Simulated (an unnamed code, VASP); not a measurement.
# ZnWO4: VASP beside the unnamed code, part 2 of 2

Aim: how closely do two programs agree when they are given the same cell, functional and k mesh? The cell is taken from a series of runs on this material, whose earlier steps may have relaxed, scaled, displaced or heated it; both programs get it as it stands.

VASP 6.6.1 and the unnamed code.

So far: Set-up; VASP: dielectric response, PBEsol.

## 3. The unnamed code: dielectric response, PBEsol

Level of this step: the unnamed code beside VASP: Kohn-Sham DFT, plane waves, PBEsol (unnamed code).

The unnamed code runs on its PAW soft_1 files.

The same cell, functional and mesh now go to the unnamed code.

File input.yaml:

```yaml
crystal:
  lattice:
    - [4.6986, 0.0, 0.0]
    - [0.0, 5.7293, 0.0]
    - [-0.052988409, 0.0, 4.9364156144]
  atoms:
    - { symbol: Zn, position: [0.5, 0.684, 0.25] }
    - { symbol: Zn, position: [0.5, 0.316, 0.75] }
    - { symbol: W, position: [0.0, 0.18258, 0.25] }
    - { symbol: W, position: [0.0, 0.81742, 0.75] }
    - { symbol: O, position: [0.2169, 0.1051, 0.9363] }
    - { symbol: O, position: [0.7831, 0.1051, 0.5637] }
    - { symbol: O, position: [0.7831, 0.8949, 0.0637] }
    - { symbol: O, position: [0.2169, 0.8949, 0.4363] }
    - { symbol: O, position: [0.2565, 0.3777, 0.3996] }
    - { symbol: O, position: [0.7435, 0.3777, 0.1004] }
    - { symbol: O, position: [0.7435, 0.6223, 0.6004] }
    - { symbol: O, position: [0.2565, 0.6223, 0.8996] }
kpoints:
  mp_grid: { grid: [4, 4, 4] }
scf:
  occupations: { method: fixed }
hamiltonian:
  xc: pbesol
  pseudopotentials: { kind: paw, paw: { folder: soft_1 }, xc_functional: pbe }
basis:
  ecutwfc: 300
dielectric: {}
```

Run with:

```sh
dft run input.yaml --threads 4 --pin off --max-ram 16384MiB --backend cpu --events-out ev --progress --plain --runs-dir out
```

Numbers of over 12 decimals in the logs are rounded to 6 here.

What it wrote:

```text
Warning: basis.ecutwfc = 300 eV is below the records' recommended 420 eV, and the density's cutoff is lower with it unless basis.ecutrho_ratio is high enough to keep the records' density cutoff: compare with a run at a higher cutoff
Engine: dft, x86_64-unknown-linux-gnu
Pseudopotentials: kind: paw
Pseudopotential: Zn, paw, valence charge 12, recommended cutoff 420 eV (normal), soft_1/Zn.paw
Pseudopotential: W, paw, valence charge 14, recommended cutoff 420 eV (normal), soft_1/W.paw
Pseudopotential: O, paw, valence charge 6, recommended cutoff 420 eV (normal), soft_1/O.paw
Functional definition: PBEsol
  exchange = pbesol_x
  correlation = pbesol_c
Crystal: 12 atoms, lattice volume = 132.887 Å³
Basis set: ecut = 300 eV, 1575 PW (Γ), exchange–correlation on 54×72×60 points (8 copies of the dense FFT grid, shifted against one another)
Bands: 62, of which v1, the nominal top of the filled ones, is band 50 counted from 1 (49 counted from 0)
Symmetry: 4 space group operations
k-points: 36 of 64 (irreducible under 1 space group operation, time reversal used)
Non-local potential: Zn, projectors of the file, l = 0: 2, l = 1: 2, l = 2: 3, l = 3: 1
Non-local potential: W, projectors of the file, l = 0: 3, l = 1: 2, l = 2: 2, l = 3: 1
Non-local potential: O, projectors of the file, l = 0: 2, l = 1: 2, l = 2: 1
PAW form: soft (Blöchl's): semilocal exchange-correlation on the pseudo side does not see the compensation charge
PAW frozen core: Zn, regenerated for the run's functional, and the local potential with it (the file was generated under x = pbe(κ = 0.804, μ = 0.219515), c = pbe(β = 0.066725))
PAW frozen core: W, regenerated for the run's functional, and the local potential with it (the file was generated under x = pbe(κ = 0.804, μ = 0.219515), c = pbe(β = 0.066725))
PAW frozen core: O, regenerated for the run's functional, and the local potential with it (the file was generated under x = pbe(κ = 0.804, μ = 0.219515), c = pbe(β = 0.066725))
PAW one-centre angular grid: Zn, 590 points (default); XC on 64 Gauss nodes
PAW one-centre angular grid: W, 590 points (default); XC on 64 Gauss nodes
PAW one-centre angular grid: O, 110 points (default); XC on 64 Gauss nodes
Initial density: superposition of atomic densities (chi_scale 0.1, normalization cell, long waves kept (reshape's long-wave potential 0.08 eV rms))
Initial wavefunctions: pseudopotential atomic-orbital guess
Functional: x = pbesol(κ = 0.804, μ = 0.123457), c = pbesol(β = 0.046)
SCF iter   1: F=—  HF=-31569.893323 eV  |F-HF|=—  |Δ(HF+E_count)|=         —  Δρ=1.28e-1  dr2=2.22e1  ethr=3.10e-3  ⟨swp⟩=5.0  Hψ=7231  notcnv=0  defer=302
preconditioner: auto → Resta (q_TF=auto, 2.602 Å⁻¹)  ε∞=5.7  [insulator: Δε(μ)=4.318 eV  Ē_g=13.597 eV  n_scr=38 (ndim 8)  ℏωp=29.5 eV  f_vac=0.002  ε∞_Penn≈5.7]
SCF iter   2: F=—  HF=-31564.755804 eV  |F-HF|=—  |Δ(HF+E_count)|=    5.14e0  Δρ=4.62e-2  dr2=1.32e0  ethr=3.10e-3  ⟨swp⟩=3.0  Hψ=4423  notcnv=0  defer=329
SCF iter   3: F=—  HF=-31564.330469 eV  |F-HF|=—  |Δ(HF+E_count)|=   4.25e-1  Δρ=2.15e-2  dr2=4.76e-1  ethr=1.32e-3  ⟨swp⟩=2.9  Hψ=3960  notcnv=0  defer=346
SCF iter   4: F=—  HF=-31564.245192 eV  |F-HF|=—  |Δ(HF+E_count)|=   8.53e-2  Δρ=7.87e-3  dr2=8.62e-2  ethr=4.76e-4  ⟨swp⟩=2.0  Hψ=3692  notcnv=0  defer=355
SCF iter   5: F=—  HF=-31564.240208 eV  |F-HF|=—  |Δ(HF+E_count)|=   4.98e-3  Δρ=4.04e-3  dr2=1.39e-2  ethr=8.62e-5  ⟨swp⟩=2.0  Hψ=3341  notcnv=0  defer=358
SCF iter   6: F=—  HF=-31564.242199 eV  |F-HF|=—  |Δ(HF+E_count)|=   1.99e-3  Δρ=9.48e-4  dr2=1.62e-3  ethr=1.39e-5  ⟨swp⟩=2.0  Hψ=3238  notcnv=0  defer=360
SCF iter   7: F=—  HF=-31564.242634 eV  |F-HF|=—  |Δ(HF+E_count)|=   4.36e-4  Δρ=6.04e-4  dr2=3.84e-4  ethr=1.62e-6  ⟨swp⟩=2.0  Hψ=3580  notcnv=0  defer=335
SCF iter   8: F=—  HF=-31564.242630 eV  |F-HF|=—  |Δ(HF+E_count)|=   4.54e-6  Δρ=1.96e-4  dr2=7.41e-5  ethr=3.84e-7  ⟨swp⟩=2.0  Hψ=3275  notcnv=0  defer=210
SCF iter   9: F=—  HF=-31564.242658 eV  |F-HF|=—  |Δ(HF+E_count)|=   2.83e-5  Δρ=1.32e-4  dr2=2.51e-5  ethr=7.41e-8  ⟨swp⟩=2.0  Hψ=3364  notcnv=0  defer=210
SCF iter  10: F=—  HF=-31564.242655 eV  |F-HF|=—  |Δ(HF+E_count)|=   3.26e-6  Δρ=2.88e-5  dr2=1.32e-6  ethr=2.51e-8  ⟨swp⟩=2.0  Hψ=2681  notcnv=0  defer=210
[...]
SCF iter  13: F=—  HF=-31564.242658 eV  |F-HF|=—  |Δ(HF+E_count)|=  4.95e-10  Δρ=4.22e-7  dr2=2.03e-10  ethr=1.53e-12  ⟨swp⟩=2.0  Hψ=3427  notcnv=0  defer=210
SCF iter  14: F=-31564.242658 eV  HF=-31564.242658 eV  |F-HF|=1.09e-11  |Δ(HF+E_count)|=  4.00e-11  Δρ=7.07e-8  dr2=5.11e-12  ethr=1.00e-12  ⟨swp⟩=9.4  Hψ=6645  notcnv=0
SCF 1 converged in 14 iterations: F = -31564.242658 eV  dr2 = 5.11e-12
  greatest PAW one-centre occupation: 0.999 electrons in one spin orbital (limit 2), on the W atom at site 3 (counted from 0), in its partial waves of l = 0
NSCF: frozen V_eff on 2 k-points
DFPT response loops at Γ: preconditioner auto → Resta (q_TF=auto, 2.602 Å⁻¹)  ε∞=4.5 (no band partly filled); β = 1.00, the filter's whole step (`scf.mixing.beta` (0.50) is not read by the response loops at its default; to damp them type it under 1.00, their step now; it binds the ground state too); Broyden in place of MSR1
── the response to a field inside a basis, on 4×4×4 k-points: an SCF that follows is theirs, and a resumed run solves both again ──
Bands: 51, of which v1, the nominal top of the filled ones, is band 50 counted from 1 (49 counted from 0)
k-points: 16 of 64
Initial density: handed on by an earlier stage of this run
Initial wavefunctions: pseudopotential atomic-orbital guess (no wavefunctions were taken with the density)
Eigensolver: Dense (16 Hₖ)
SCF iter   1: F=—  HF=-31565.385192 eV  |F-HF|=—  |Δ(HF+E_count)|=         —  Δρ=8.80e-3  dr2=3.22e-2  ethr=1.00e-1
preconditioner: auto → Resta (q_TF=auto, 2.602 Å⁻¹)  ε∞=11.5  [insulator: Δε(μ)=3.122 eV  Ē_g=9.112 eV  n_scr=38 (ndim 8)  ℏωp=29.5 eV  f_vac=0.028  ε∞_Penn≈11.5]
SCF iter   2: F=—  HF=-31565.376045 eV  |F-HF|=—  |Δ(HF+E_count)|=   9.15e-3  Δρ=3.45e-3  dr2=8.25e-3  ethr=3.22e-5
SCF iter   3: F=—  HF=-31565.375111 eV  |F-HF|=—  |Δ(HF+E_count)|=   9.34e-4  Δρ=1.73e-3  dr2=1.00e-3  ethr=8.25e-6
SCF iter   4: F=—  HF=-31565.374948 eV  |F-HF|=—  |Δ(HF+E_count)|=   1.62e-4  Δρ=7.78e-4  dr2=2.70e-4  ethr=1.00e-6
SCF iter   5: F=—  HF=-31565.374891 eV  |F-HF|=—  |Δ(HF+E_count)|=   5.77e-5  Δρ=2.00e-4  dr2=2.87e-5  ethr=2.70e-7
SCF iter   6: F=—  HF=-31565.374885 eV  |F-HF|=—  |Δ(HF+E_count)|=   5.86e-6  Δρ=4.58e-5  dr2=1.83e-6  ethr=2.87e-8
SCF iter   7: F=—  HF=-31565.374885 eV  |F-HF|=—  |Δ(HF+E_count)|=   3.15e-7  Δρ=2.05e-5  dr2=3.25e-7  ethr=1.83e-9
SCF iter   8: F=-31565.374885 eV  HF=-31565.374885 eV  |F-HF|=3.64e-8  |Δ(HF+E_count)|=   9.66e-8  Δρ=4.47e-6  dr2=3.04e-8  ethr=3.25e-10
SCF 1 converged in 8 iterations: F = -31565.374885 eV  dr2 = 3.04e-8
  greatest PAW one-centre occupation: 0.999 electrons in one spin orbital (limit 2), on the W atom at site 2 (counted from 0), in its partial waves of l = 0
DFPT response loops at Γ: preconditioner auto → Resta (q_TF=auto, 2.602 Å⁻¹)  ε∞=4.4 (no band partly filled); β = 1.00, the filter's whole step (`scf.mixing.beta` (0.50) is not read by the response loops at its default; to damp them type it under 1.00, their step now; it binds the ground state too); Broyden in place of MSR1
SCF converged after 14 iterations
Free energy (F): -31564.242658 eV
Harris-Foulkes:  -31564.242658 eV  (|F-HF|=1.09e-11)
Internal energy: -31564.242658 eV  (E = F + TS)
E sigma→0 (E₀):  -31564.242658 eV
Fermi energy:    8.381392 eV
--- Per-component energies (eV) ---
  E_band       = -403.789575
  E_kinetic    = 2485.098837
  E_local      = -8175.949968  (includes V_loc(G=0)·N_el)
  E_nonlocal   = 2017.781772
  E_hartree    = 3039.081449
  E_xc         = -1249.191470
  E_vxc        = -1285.682296  (∫ρ·V_xc dr)
  E_paw        = -21880.344536  (= ΣΔE_a)
  E_vpaw       = -1523.235965  (= ΣTr[D̂ρ^β])
  E_aug_tail   = 0.035239  (compensation charges beyond the density's cutoff)
  E_ewald      = -7803.074710
  E_core_change = 2.320730  (= ΣΔE_core)
  E_smearing   = -0.000000  (= −TS)
  E_closure    = -0.000000  (closes the sum)
  Σ components = -31564.242658   (vs F -31564.242658, Δ=0.00e0)
--- Band table (eV; the first three rows and the last of 36) ---
  k-point 0: bands = [... 46 lower, 7.6877, 8.0413, 8.1044, 8.1191, 11.7581, 12.2050, 12.2295, 12.2468, ... 8 higher]
  k-point 1: bands = [... 46 lower, 7.7449, 7.9383, 8.1420, 8.3511, 11.8576, 11.9551, 12.0903, 12.1905, ... 8 higher]
  k-point 2: bands = [... 46 lower, 7.8731, 7.8731, 8.2731, 8.2731, 11.7891, 11.7891, 12.2342, 12.2342, ... 8 higher]
  k-point 35: bands = [... 46 lower, 7.5199, 7.5199, 8.0469, 8.0469, 12.0656, 12.0656, 12.3086, 12.3086, ... 8 higher]
--- Dielectric response (ions clamped): 3 representative field directions + reference, inside a basis on a mesh of 64 k-points (Σ response iterations 18) ---
  ε∞ (high-frequency dielectric tensor):
        5.241832     0.000000     0.092267
        0.000000     5.080965     0.000000
        0.092267     0.000000     5.796106
  Born effective charges Z* (e; rows j = field, columns β = displacement):
    site 0:
         3.42288    0.00000    0.06593
         0.00000    2.65301    0.00000
         0.00190   -0.00000    2.66055
    site 1:
         3.42288    0.00000    0.06593
         0.00000    2.65301    0.00000
         0.00190   -0.00000    2.66055
    site 2:
         5.10703    0.00000    0.13393
         0.00000    5.81177    0.00000
         0.23067   -0.00000    7.43981
    site 3:
         5.10703    0.00000    0.13393
         0.00000    5.81177    0.00000
         0.23067   -0.00000    7.43981
    site 4:
        -1.89183   -0.34964    0.72774
        -0.29417   -1.94085   -0.74478
         0.86938   -0.98805   -3.24722
    site 5:
        -1.89183    0.34964    0.72774
         0.29417   -1.94085    0.74478
         0.86938    0.98805   -3.24722
    site 6:
        -1.89183   -0.34964    0.72774
        -0.29417   -1.94085   -0.74478
         0.86938   -0.98805   -3.24722
    site 7:
[...]
site 8:
[...]
site 9:
[...]
1.34990   -2.29154    0.69683
        -0.98566    0.55529   -1.80296
    site 10:
        -2.37312   -1.18255   -0.82767
        -1.34990   -2.29154   -0.69683
        -0.98566   -0.55529   -1.80296
    site 11:
        -2.37312    1.18255   -0.82767
         1.34990   -2.29154    0.69683
        -0.98566    0.55529   -1.80296
  Z* charge neutrality: 2.069e-2 e pre-enforcement
  solved inside a basis spanned on kpoints, on 4×4×4 k-points, its susceptibility summed on 6×6×6: ε∞ is read to err by 3.3e-2, Z* by 4.6e-2 e (field_mesh: kpoints solves on kpoints); Z* is corrected for what the basis lacks
```

Wall time 41 s (4 threads of Intel Xeon Platinum 8488C (Sapphire Rapids), shared host); peak memory 1.3 GiB.

## 4. Differences

Known differences besides the potentials themselves: fixed occupations in the unnamed code, narrow Gaussian smearing in VASP; VASP's response is taken on the typed mesh, the unnamed code refines its own for the field response alone; the data sets hold 100 valence electrons in the unnamed code (on its PAW soft_1 files) and 84 in VASP; the cutoff is 300 eV in the unnamed code and 520 eV in VASP; the unnamed code makes its cores anew for this functional, VASP keeps those of its PBE data sets; the unnamed code's log warns that its cutoff lies below the recommended one. Total energies have different zeros and are not compared.

Both answers:

```csv
quantity,unnamed code,VASP,difference
ε∞ xx,5.24,5.29,-0.86 %
ε∞ yy,5.08,5.10,-0.46 %
ε∞ zz,5.80,5.86,-1.16 %
```

## 5. What came out

* difference in ε∞ zz (dielectric response, PBEsol): -1.2 %

The difference in ε∞ zz is -1.2 % (dielectric response, PBEsol), within the 5 % picked in this series as the mark of a large difference. The data sets hold unlike numbers of valence electrons (100 in the unnamed code and 84 in VASP), so part of the differences may come from the potentials. How closely two codes agree says nothing of how well the functional describes the real material.

[Lines on the potential files, build, host, timing and source positions are cut from VASP's logs without a mark.]

[Logs are printed without paths, hosts, clocks, repeated set-up lines and the standing remarks that a program may print on its own settings, such as how far it seeks lower states.]

[Hosts, paths, dates, database ids (printed as entryN), source tags and the programs' standing remarks are cut or masked in the printed files.]

[VASP runs that did not converge can be left out without a line of their own.]
